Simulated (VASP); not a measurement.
# Settings for Cd: equation of state

Cd, P6_3/mmc (no. 194), 2 atoms in the cell. LDA; PAW potentials Cd (LDA set). VASP 6.6.1.

Wanted: equilibrium volume within 0.2 %; bulk modulus within 1 %.

What the run is for: equation of state; Accuracy asked: standard.

The series start from Plane-wave cutoff (eV): 360; Smearing width (eV): 0.07; k-point mesh: 14 × 14 × 7; Volumes: 5 from 0.92 to 1.08; Precision mode (PREC): Accurate; Electronic threshold (eV): 1e-6; Aspherical gradient terms in the spheres (LASPH): yes; Start of each volume: each volume from scratch. Each series keeps the choices made before it, and each single choice may use up half of a tolerance. Times cover all steps of a run.

## Plane-wave cutoff (eV)

| Plane-wave cutoff (eV) | Equilibrium volume (Å³/atom) | Bulk modulus (GPa) | Time (s) |
|---|---|---|---|
| 220 | 20.53 | 101.3 | 18 |
| 280 | 20.28 | 75.67 | 25 |
| 320 | 20.27 | 75.44 | 36 |
| 360 | 20.27 | 75.27 | 39 |
| 410 | 20.27 | 75.37 | 45 |
| 480 | 20.27 | 75.09 | 52 |
| 580 | 20.27 | 75.09 | 57 |
| 720 (reference) | 20.27 | 74.98 | 92 |

Chosen: 480, the loosest value from which every tighter one stays within half of the tolerance.

## Smearing width (eV)

| Smearing width (eV) | Equilibrium volume (Å³/atom) | Bulk modulus (GPa) | Time (s) |
|---|---|---|---|
| 0.3 | 20.26 | 73.6 | 47 |
| 0.2 | 20.26 | 73.99 | 38 |
| 0.15 | 20.27 | 73.91 | 42 |
| 0.1 | 20.27 | 74.27 | 40 |
| 0.07 | 20.27 | 75.09 | 52 |
| 0.04 (reference) | 20.28 | 76.03 | 39 |

Chosen: 0.04; the next looser run is off by more than half of the tolerance, so convergence isn't shown beyond this value.

These runs use the 14 × 14 × 7 mesh.

## k-point mesh

| k-point mesh | Equilibrium volume (Å³/atom) | Bulk modulus (GPa) | Time (s) |
|---|---|---|---|
| 5 × 5 × 2 | 20.41 | 76.12 | 11 |
| 6 × 6 × 3 | 20.16 | 71.31 | 13 |
| 7 × 7 × 4 | 20.16 | 74.56 | 16 |
| 9 × 9 × 4 | 20.22 | 54.19 | 21 |
| 12 × 12 × 6 | 20.26 | 73.07 | 34 |
| 14 × 14 × 7 | 20.28 | 76.03 | 39 |
| 17 × 17 × 8 (reference) | 20.24 | 73.2 | 67 |

Chosen: 17 × 17 × 8; the next looser run is off by more than half of the tolerance, so convergence isn't shown beyond this value.

## Volumes

| Volumes | Equilibrium volume (Å³/atom) | Bulk modulus (GPa) | Time (s) |
|---|---|---|---|
| 5 from 0.88 to 1.12 | 20.25 | 72.5 | 62 |
| 5 from 0.92 to 1.08 | 20.24 | 73.2 | 67 |
| 7 from 0.91 to 1.09 (reference) | 20.24 | 72.92 | 85 |

Chosen: 5 from 0.92 to 1.08.

## Precision mode (PREC)

| Precision mode (PREC) | Equilibrium volume (Å³/atom) | Bulk modulus (GPa) | Time (s) |
|---|---|---|---|
| SingleN | 20.25 | 76.64 | 32 |
| Normal | 20.24 | 73.05 | 36 |
| Accurate (reference) | 20.24 | 73.2 | 67 |

Chosen: Normal.

## Electronic threshold (eV)

| Electronic threshold (eV) | Equilibrium volume (Å³/atom) | Bulk modulus (GPa) | Time (s) |
|---|---|---|---|
| 0.001 | 20.24 | 73.04 | 33 |
| 0.0001 | 20.24 | 73.04 | 32 |
| 1e-5 | 20.24 | 73.04 | 35 |
| 1e-6 | 20.24 | 73.05 | 36 |
| 1e-7 (reference) | 20.24 | 73.05 | 41 |

Chosen: 0.001.

## Aspherical gradient terms in the spheres (LASPH)

| Aspherical gradient terms in the spheres (LASPH) | Equilibrium volume (Å³/atom) | Bulk modulus (GPa) | Time (s) |
|---|---|---|---|
| yes | 20.24 | 73.04 | 33 |
| no | 20.24 | 73.04 | 29 |

Chosen: yes; no other choice that stays within half of the tolerance saves 30 % of the time.

## Start of each volume

| Start of each volume | Equilibrium volume (Å³/atom) | Bulk modulus (GPa) | Time (s) |
|---|---|---|---|
| each volume from scratch | 20.24 | 73.04 | 33 |
| orbitals of the volume before (WAVECAR) | 20.25 | 73.18 | 21 |

Chosen: orbitals of the volume before (WAVECAR), the fastest of those that stay within half of the tolerance.

## All choices together

| Input | Equilibrium volume (Å³/atom) | Bulk modulus (GPa) | Time (s) |
|---|---|---|---|
| the program's defaults (naive) | 20.36 | 65.61 | 4.7 |
| chosen settings | 20.25 | 73.18 | 21 |
| reference settings throughout | 20.24 | 72.79 | 187 |

The chosen settings stay within the tolerance of the reference run, but the reference itself isn't shown to be converged in: Smearing width (eV), k-point mesh.

## The input

INCAR:
```
SYSTEM = Cd
GGA = CA
ISMEAR = 0
SIGMA = 0.04
LWAVE = .TRUE.
LCHARG = .FALSE.
ISIF = 2
NSW = 0
PREC = Normal
LASPH = .TRUE.
LREAL = .FALSE.
ALGO = Normal
EDIFF = 0.001
NELM = 120
GGA_COMPAT = .FALSE.
ENCUT = 480
KPAR = 4
```

KPOINTS:
```
Automatic mesh
0
Gamma
  17 17 8
  0 0 0
```

POSCAR.step1:
```
Cd
1.0
    2.8972156768      0.0000000000      0.0000000000
   -1.4486078384      2.5090623763      0.0000000000
    0.0000000000      0.0000000000      5.4636636196
Cd
2
Direct
    0.6666666667      0.3333333333      0.7500000000
    0.3333333333      0.6666666667      0.2500000000
```

POSCAR.step2:
```
Cd
1.0
    2.9386100647      0.0000000000      0.0000000000
   -1.4693050324      2.5449109679      0.0000000000
    0.0000000000      0.0000000000      5.5417265037
Cd
2
Direct
    0.6666666667      0.3333333333      0.7500000000
    0.3333333333      0.6666666667      0.2500000000
```

POSCAR.step3:
```
Cd
1.0
    2.9788700000      0.0000000000      0.0000000000
   -1.4894350000      2.5797770946      0.0000000000
    0.0000000000      0.0000000000      5.6176500000
Cd
2
Direct
    0.6666666667      0.3333333333      0.7500000000
    0.3333333333      0.6666666667      0.2500000000
```

POSCAR.step4:
```
Cd
1.0
    3.0180701533      0.0000000000      0.0000000000
   -1.5090350766      2.6137254232      0.0000000000
    0.0000000000      0.0000000000      5.6915749249
Cd
2
Direct
    0.6666666667      0.3333333333      0.7500000000
    0.3333333333      0.6666666667      0.2500000000
```

POSCAR.step5:
```
Cd
1.0
    3.0562776290      0.0000000000      0.0000000000
   -1.5281388145      2.6468140677      0.0000000000
    0.0000000000      0.0000000000      5.7636278261
Cd
2
Direct
    0.6666666667      0.3333333333      0.7500000000
    0.3333333333      0.6666666667      0.2500000000
```

Commands (each step's output is kept before the next begins):
```
cat potpaw_LDA.64/Cd/POTCAR > POTCAR
cp POSCAR.step1 POSCAR
mpirun -np 4 vasp_std > vasp.out
cp POSCAR.step2 POSCAR
mpirun -np 4 vasp_std > vasp.out
cp POSCAR.step3 POSCAR
mpirun -np 4 vasp_std > vasp.out
cp POSCAR.step4 POSCAR
mpirun -np 4 vasp_std > vasp.out
cp POSCAR.step5 POSCAR
mpirun -np 4 vasp_std > vasp.out
```

Limits: Every volume keeps the cell's shape and the atoms' fractional positions, so the modulus is that of a clamped cell, stiffer than the relaxed one, above all in layered crystals.

The chosen input took VASP 6.6.1 21 s on 4 cores (Intel Xeon Platinum 8488C (Sapphire Rapids)), a shared host.

## An input that fails: cutoff far too low

The electronic steps end as usual, but the curve of energy over volume can't be fitted.

Changes against the starting input:
```
(all steps)
- PREC = Accurate
- NELM = 120
- ENCUT = 360
+ PREC = Low
+ NELM = 85
+ ENCUT = 160
```
